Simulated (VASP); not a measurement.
# Ba2MgAu4 in VASP: notebook

Ba2MgAu4 is run at these levels: PBE; tasks: single point.

Everything below comes from runs of VASP 6.6.1. Logs are shortened: lines on timing, memory, paths and dates and some standing lists are left out, and cuts for length are marked.

## 1. The cell of the first run

The cell holds a slab with vacuum, 7 atoms: a = 4.880 Å, b = 4.880 Å, c = 25.354 Å, α = 90.00°, β = 90.00°, γ = 120.00°.

## 2. Single point, PBE

Contents of INCAR:

```
SYSTEM = Ba2MgAu4
PREC = Accurate
ENCUT = 520
EDIFF = 1E-6
ISMEAR = 0
SIGMA = 0.1
LREAL = .False.
LASPH = .True.
NELM = 120
ALGO = Normal
ISIF = 2
LWAVE = .False.
LCHARG = .False.
LDIPOL = .True.
IDIPOL = 3
DIPOL = 0.5 0.5 0.491
GGA = PE
NBANDS = 62
GGA_COMPAT = .False.
NELMDL = -8
```

Contents of KPOINTS:

```
regular mesh
0
Gamma
  6 6 1
  0 0 0
```

Contents of POSCAR:

```
Ba2MgAu4
1.0
    4.8795682394      0.0000000000      0.0000000000
   -2.4397841197      4.2258300548      0.0000000000
    0.0000000000      0.0000000000     25.3537800171
Au Ba Mg
4 2 1
Direct
    0.3333333333      0.6666666667      0.3352557289
    0.6666666667      0.3333333333      0.3352557289
    0.3333333333      0.6666666667      0.5123673435
    0.6666666667      0.3333333333      0.5123673435
    0.0000000000      0.0000000000      0.4187906760
    0.0000000000      0.0000000000      0.5852779569
    0.0000000000      0.0000000000      0.7393961580
```

Potentials or basis: VASP PAW PBE potentials, release 64 (Au_sv_GW, Ba_sv, Mg_sv).

Started as:

```
$ cat potpaw_PBE.64/Au_sv_GW/POTCAR potpaw_PBE.64/Ba_sv/POTCAR potpaw_PBE.64/Mg_sv/POTCAR > POTCAR
$ mpirun -np 1 vasp_std > vasp.out
```

OUTCAR:

```text
SYSTEM = Ba2MgAu4
   PREC = Accurate
   ENCUT = 520
   EDIFF = 1E-6
   ISMEAR = 0
   LREAL = .False.
   LASPH = .True.
   NELM = 120
   ISIF = 2
   GGA = PE
   NELMDL = -8

 ion  position               nearest neighbor table
   1  0.333  0.667  0.335-   2 2.82   2 2.82   2 2.82   5 3.52   5 3.52   5 3.52
   2  0.667  0.333  0.335-   1 2.82   1 2.82   1 2.82   5 3.52   5 3.52   5 3.52
   3  0.333  0.667  0.512-   4 2.82   4 2.82   4 2.82   6 3.37   6 3.37   6 3.37   5 3.68   5 3.68
                             5 3.68
   4  0.667  0.333  0.512-   3 2.82   3 2.82   3 2.82   6 3.37   6 3.37   6 3.37   5 3.68   5 3.68
                             5 3.68
   5  0.000  0.000  0.419-   1 3.52   2 3.52   1 3.52   2 3.52   2 3.52   1 3.52   3 3.68   4 3.68
                             4 3.68   3 3.68   4 3.68   3 3.68   6 4.22
   6  0.000  0.000  0.585-   3 3.37   4 3.37   3 3.37   4 3.37   4 3.37   3 3.37   5 4.22
   7  0.000  0.000  0.739-

  LATTYP: Found a hexagonal cell.
 ALAT       =     4.8795682394
 C/A-ratio  =     5.1959064354

  Lattice vectors:

 A1 = (   4.8795682394,   0.0000000000,   0.0000000000)
 A2 = (  -2.4397841197,   4.2258300548,   0.0000000000)
 A3 = (   0.0000000000,   0.0000000000,  25.3537800171)

Analysis of symmetry for initial positions (statically):
=====================================================================
 Subroutine PRICEL returns:
 Original cell was already a primitive cell.

 Routine SETGRP: Setting up the symmetry group for a
 hexagonal supercell.

 Subroutine GETGRP returns: Found 12 space group operations
 (whereof 12 operations were pure point group operations)
 out of a pool of 24 trial point group operations.

The static configuration has the point symmetry C_6v.

Analysis of symmetry for dynamics (positions and initial velocities):
=====================================================================
 Subroutine PRICEL returns:
 Original cell was already a primitive cell.

 Routine SETGRP: Setting up the symmetry group for a
 hexagonal supercell.

 Subroutine GETGRP returns: Found 12 space group operations
 (whereof 12 operations were pure point group operations)
 out of a pool of 24 trial point group operations.

The dynamic configuration has the point symmetry C_6v.

 Subroutine INISYM returns: Found 12 space group operations
 (whereof 12 operations are pure point group operations),
 and found     1 'primitive' translations

----------------------------------------------------------------------------------------

                                     Primitive cell

  volume of cell :     522.8007

  direct lattice vectors                    reciprocal lattice vectors
     4.879568239  0.000000000  0.000000000     0.204936165  0.118319950  0.000000000
    -2.439784120  4.225830055  0.000000000     0.000000000  0.236639900  0.000000000
     0.000000000  0.000000000 25.353780017     0.000000000  0.000000000  0.039441850

  length of vectors
     4.879568239  4.879568239 25.353780017     0.236639900  0.236639900  0.039441850

  position of ions in fractional coordinates (direct lattice)
     0.333333333  0.666666667  0.335255729
     0.666666667  0.333333333  0.335255729
     0.333333333  0.666666667  0.512367344
     0.666666667  0.333333333  0.512367344
     0.000000000  0.000000000  0.418790676
     0.000000000  0.000000000  0.585277957
     0.000000000  0.000000000  0.739396158

  ion indices of the primitive-cell ions
   primitive index   ion index
                 1           1
                 2           2
                 3           3
                 4           4
                 5           5
                 6           6
                 7           7

----------------------------------------------------------------------------------------

 KPOINTS: regular mesh

Automatic generation of k-mesh.
 Grid dimensions read from file:
 generate k-points for:    6    6    1

 Generating k-lattice:

  Cartesian coordinates                     Fractional coordinates (reciprocal lattice)
     0.034156027  0.019719992  0.000000000     0.166666667  0.000000000  0.000000000
     0.000000000  0.039439983  0.000000000     0.000000000  0.166666667  0.000000000
     0.000000000  0.000000000  0.039441850     0.000000000  0.000000000  1.000000000

  Length of vectors
     0.039439983  0.039439983  0.039441850

  Shift w.r.t. Gamma in fractional coordinates (k-lattice)
     0.000000000  0.000000000  0.000000000

 Subroutine IBZKPT returns following result:
 ===========================================

 Found      7 irreducible k-points:

 Following reciprocal coordinates:
            Coordinates               Weight
  0.000000  0.000000  0.000000      1.000000
  0.166667 -0.000000  0.000000      6.000000
  0.333333 -0.000000  0.000000      6.000000
  0.500000 -0.000000  0.000000      3.000000
  0.166667  0.166667  0.000000      6.000000
  0.333333  0.166667  0.000000     12.000000
  0.333333  0.333333  0.000000      2.000000
   k-points           NKPTS =      7   k-points in BZ     NKDIM =      7   number of bands    NBANDS=     62
   number of dos      NEDOS =    301   number of ions     NIONS =      7
   total plane-waves  NPLWV = 248832
   dimension x,y,z NGX =    36 NGY =   36 NGZ =  192
   dimension x,y,z NGXF=    72 NGYF=   72 NGZF=  384
   ions per type =               4   2   1
   NGX,Y,Z   is equivalent  to a cutoff of  12.27, 12.27, 12.59 a.u.
   NGXF,Y,Z  is equivalent  to a cutoff of  24.53, 24.53, 25.18 a.u.
 SYSTEM =  Ba2MgAu4
   PREC   = accura    normal or accurate (medium, high low for compatibility)
   ISTART =      0    job   : 0-new  1-cont  2-samecut
   ICHARG =      2    charge: 1-file 2-atom 10-const
   ISPIN  =      1    spin polarized calculation?
   LNONCOLLINEAR =      F non collinear calculations
   LSORBIT =      F    spin-orbit coupling
   LASPH  =      T    aspherical Exc in radial PAW
   ENCUT  =  520.0 eV  38.22 Ry    6.18 a.u.   9.07  9.07 47.14*2*pi/ulx,y,z
   NELM   =    120;   NELMIN=  2; NELMDL= -8     # of ELM steps
   EDIFF  = 0.1E-05   stopping-criterion for ELM
   LREAL  =      F    real-space projection
[... 7 lines left out ...]
   TEBEG  =    0.0;   TEEND  =   0.0 temperature during run
   PSTRESS=    0.0 pullay stress
   NELECT =     106.0000    total number of electrons
   NUPDOWN=      -1.0000    fix difference up-down
   EMIN   =  10.00;   EMAX   =-10.00  energy-range for DOS
   EFERMI =   0.00;   METHOD = LEGACY
   ISMEAR =     0;   SIGMA  =   0.10  broadening in eV -4-tet -1-fermi 0-gaus
   EFERMI_NEDOS =   21; number of points for ismear=-14 and -15
   IALGO  =     38    algorithm
   IMIX   =      4    mixing-type and parameters
     AMIX     =   0.40;   BMIX     =  1.00
     AMIX_MAG =   1.60;   BMIX_MAG =  1.00
  volume/ion in A,a.u.               =      74.69       504.00
  Fermi-wavevector in a.u.,A,eV,Ry     =   0.961756  1.817455 12.585034  0.924974
  Thomas-Fermi vector in A             =   2.091155
   LORBIT       =      0    0 simple, 1 ext, 2 COOP (PROOUT), +10 PAW based schemes
   GGA     = PE    functional components
   LHFCALC =     F    Hartree Fock is set to
   AEXX    =    0.0000 exact exchange contribution
   IVDW    =     0    specifies the selected vdW correction
   LEPSILON=     F    determine dielectric tensor
   LRPA    =     F    only Hartree local field effects (RPA)
 non-spin polarized calculation
 Gauss-broadening in eV      SIGMA  =   0.10
  energy-cutoff  :      520.00
  volume of cell :      522.80
 maximum number of plane-waves:     14169
   NGX = 19   NGY = 19   NGZ = 95

 dipolmoment           0.000000      0.000000      0.378356 electrons x Angstroem

 number of electron     106.0000015 magnetization

 dipolmoment           0.000000      0.000000     -0.233187 electrons x Angstroem

 Free energy of the ion-electron system (eV)
  ---------------------------------------------------
  ext. energy  EPLUGINS =         0.00000000
  ---------------------------------------------------
  free energy    TOTEN  =       -17.28712461 eV

  energy without entropy =      -17.26569861  energy(sigma->0) =      -17.27641161

 E-fermi :  -0.7055     XC(G=0):  -4.7593

 val. band max:       -0.7826360609   @ k =   0.3333  -0.0000   0.0000
 cond. band min:      -0.6554032970   @ k =   0.3333   0.1667   0.0000
 fundamental gap:      0.1272327639
 Fermi energy:        -0.7054584017

 k-point     1 :       0.0000    0.0000    0.0000
  band No.  band energies     occupation
      1    -106.5106      2.00000
      2    -106.5020      2.00000
      3    -105.4213      2.00000
      4    -105.4126      2.00000
      5     -77.8864      2.00000
      6     -57.8731      2.00000
[... 54 lines left out ...]
     61       2.3340      0.00000
     62       2.3493      0.00000

 k-point     2 :       0.1667   -0.0000    0.0000
  band No.  band energies     occupation
      1    -106.5101      2.00000
      2    -106.5025      2.00000
      3    -105.4208      2.00000
      4    -105.4132      2.00000
      5     -77.8866      2.00000
      6     -57.8748      2.00000
[... 54 lines left out ...]
     61       2.1135      0.00000
     62       2.1688      0.00000

 k-point     3 :       0.3333   -0.0000    0.0000
  band No.  band energies     occupation
      1    -106.5088      2.00000
      2    -106.5038      2.00000
      3    -105.4195      2.00000
      4    -105.4145      2.00000
      5     -77.8867      2.00000
      6     -57.8781      2.00000
[... 54 lines left out ...]
     61       1.8027      0.00000
     62       2.2016      0.00000

 k-point     4 :       0.5000   -0.0000    0.0000
  band No.  band energies     occupation
      1    -106.5078      2.00000
      2    -106.5049      2.00000
      3    -105.4184      2.00000
      4    -105.4155      2.00000
      5     -77.8868      2.00000
      6     -57.8797      2.00000
[... 54 lines left out ...]
     61       1.5761      0.00000
     62       2.1376      0.00000

 k-point     5 :       0.1667    0.1667    0.0000
  band No.  band energies     occupation
      1    -106.5092      2.00000
      2    -106.5034      2.00000
      3    -105.4199      2.00000
      4    -105.4141      2.00000
      5     -77.8868      2.00000
      6     -57.8779      2.00000
[... 54 lines left out ...]
     61       1.8080      0.00000
     62       2.0876      0.00000

 k-point     6 :       0.3333    0.1667    0.0000
  band No.  band energies     occupation
      1    -106.5078      2.00000
      2    -106.5049      2.00000
      3    -105.4184      2.00000
      4    -105.4155      2.00000
      5     -77.8871      2.00000
      6     -57.8811      2.00000
[... 54 lines left out ...]
     61       1.3537      0.00000
     62       1.8023      0.00000

 k-point     7 :       0.3333    0.3333    0.0000
  band No.  band energies     occupation
      1    -106.5063      2.00000
      2    -106.5063      2.00000
      3    -105.4170      2.00000
      4    -105.4170      2.00000
      5     -77.8876      2.00000
      6     -57.8831      2.00000
[... 54 lines left out ...]
     61       1.5260      0.00000
     62       1.5260      0.00000

------------------------ aborting loop because EDIFF is reached ----------------------------------------

 vacuum level on the upper side and lower side of the slab       (xc-potential included)        -1.310         0.790

  FORCE on cell =-STRESS in cart. coord.  units (eV):
  Direction    XX          YY          ZZ          XY          YZ          ZX
  --------------------------------------------------------------------------------------
  -------------------------------------------------------------------------------------
  Total       -3.3740072     -3.3740072     -1.6390009      0.0000000      0.0000000      0.0000000
  in kB      -10.3399979    -10.3399979     -5.0228895      0.0000000      0.0000000      0.0000000
  external PRESSURE =      -8.5676284 kB  Pullay stress =       0.0000000 kB

 VOLUME and BASIS-vectors are now :
 -----------------------------------------------------------------------------
  energy-cutoff  :      520.00
  volume of cell :      522.80
      direct lattice vectors                 reciprocal lattice vectors
     4.879568239  0.000000000  0.000000000     0.204936165  0.118319950  0.000000000
    -2.439784120  4.225830055  0.000000000     0.000000000  0.236639900  0.000000000
     0.000000000  0.000000000 25.353780017     0.000000000  0.000000000  0.039441850

 POSITION                                       TOTAL-FORCE (eV/Angst)
 -----------------------------------------------------------------------------------
     -0.00000      2.81722      8.50000        -0.000000      0.000000      0.266307
      2.43978      1.40861      8.50000         0.000000     -0.000000      0.266307
     -0.00000      2.81722     12.99045         0.000000     -0.000000     -0.031259
      2.43978      1.40861     12.99045        -0.000000     -0.000000     -0.031259
      0.00000      0.00000     10.61793        -0.000000     -0.000000     -0.587794
      0.00000      0.00000     14.83901        -0.000000     -0.000000      0.124205
      0.00000      0.00000     18.74649        -0.000000     -0.000000     -0.006508
 -----------------------------------------------------------------------------------
    total drift:                               -0.000000     -0.000000      0.002159

  FREE ENERGIE OF THE ION-ELECTRON SYSTEM (eV)
  ---------------------------------------------------
  free  energy   TOTEN  =       -17.2871246100 eV

  energy  without entropy=      -17.2656986088  energy(sigma->0) =      -17.27641161

 vacuum level on the upper side and lower side of the slab         1.865         3.993
```

Run time: 10 min. Hardware: 1 thread of Intel Xeon Platinum 8375C at 2.90GHz (Ice Lake), shared host; peak memory 0.65 GiB.

What came out:

| Quantity | Value |
| --- | --- |
| Free energy | -17.2871 eV |
| Largest force | 0.588 eV/Å |
| Band gap on the k mesh | zero (bands 53 and 54 overlap by 0.52 eV) |

Forces in eV/Å, atoms in the order of the input:
```
Au   0.000  0.000  0.266
Au   0.000  0.000  0.266
Au   0.000  0.000 -0.031
Au   0.000  0.000 -0.031
Ba   0.000  0.000 -0.588
Ba   0.000  0.000  0.124
Mg   0.000  0.000 -0.007
```

Caveat: the cutoff is under 1.25 times the usual one of these potentials, so pressure, stress and relaxed cells hold a basis-set (Pulay) error; spin-orbit coupling is left out, which moves the levels of the heavy elements.

## 3. Single point, PBE

Edit INCAR of step 2 so:

```diff
@@ -2,3 +2,3 @@
 PREC = Accurate
-ENCUT = 520
+ENCUT = 750
 EDIFF = 1E-6
```

KPOINTS is that of step 2.

POSCAR is that of step 2.

Potentials or basis: VASP PAW PBE potentials, release 64 (Au_sv_GW, Ba_sv, Mg_sv).

Started as:

```
$ cat potpaw_PBE.64/Au_sv_GW/POTCAR potpaw_PBE.64/Ba_sv/POTCAR potpaw_PBE.64/Mg_sv/POTCAR > POTCAR
$ mpirun -np 1 vasp_std > vasp.out
```

Run time: 26 min. Hardware: 1 thread of Intel Xeon Platinum 8259CL at 2.50GHz (Skylake/Cascade Lake), shared host; peak memory 1.1 GiB.

Results (log left out):

| Quantity | Value |
| --- | --- |
| Free energy | -17.3034 eV |
| Largest force | 0.587 eV/Å |
| Band gap on the k mesh | zero (bands 53 and 54 overlap by 0.52 eV) |

Forces in eV/Å, atoms in the order of the input:
```
Au   0.000  0.000  0.267
Au   0.000  0.000  0.267
Au   0.000  0.000 -0.031
Au   0.000  0.000 -0.031
Ba   0.000  0.000 -0.587
Ba   0.000  0.000  0.124
Mg   0.000  0.000 -0.008
```

Levels at points of the mesh, in eV from the Fermi level:
```tsv
k point	band 50	band 51	band 52	band 53	band 54	band 55	band 56	band 57
(0.00, 0.00, 0.00)	-2.40	-2.40	-1.05	0.14	1.11	1.31	1.31	2.58
(0.50, 0.00, 0.00)	-1.97	-1.73	-1.42	-1.12	-0.17	0.47	0.85	1.23
```

Caveat: spin-orbit coupling is left out, which moves the levels of the heavy elements.
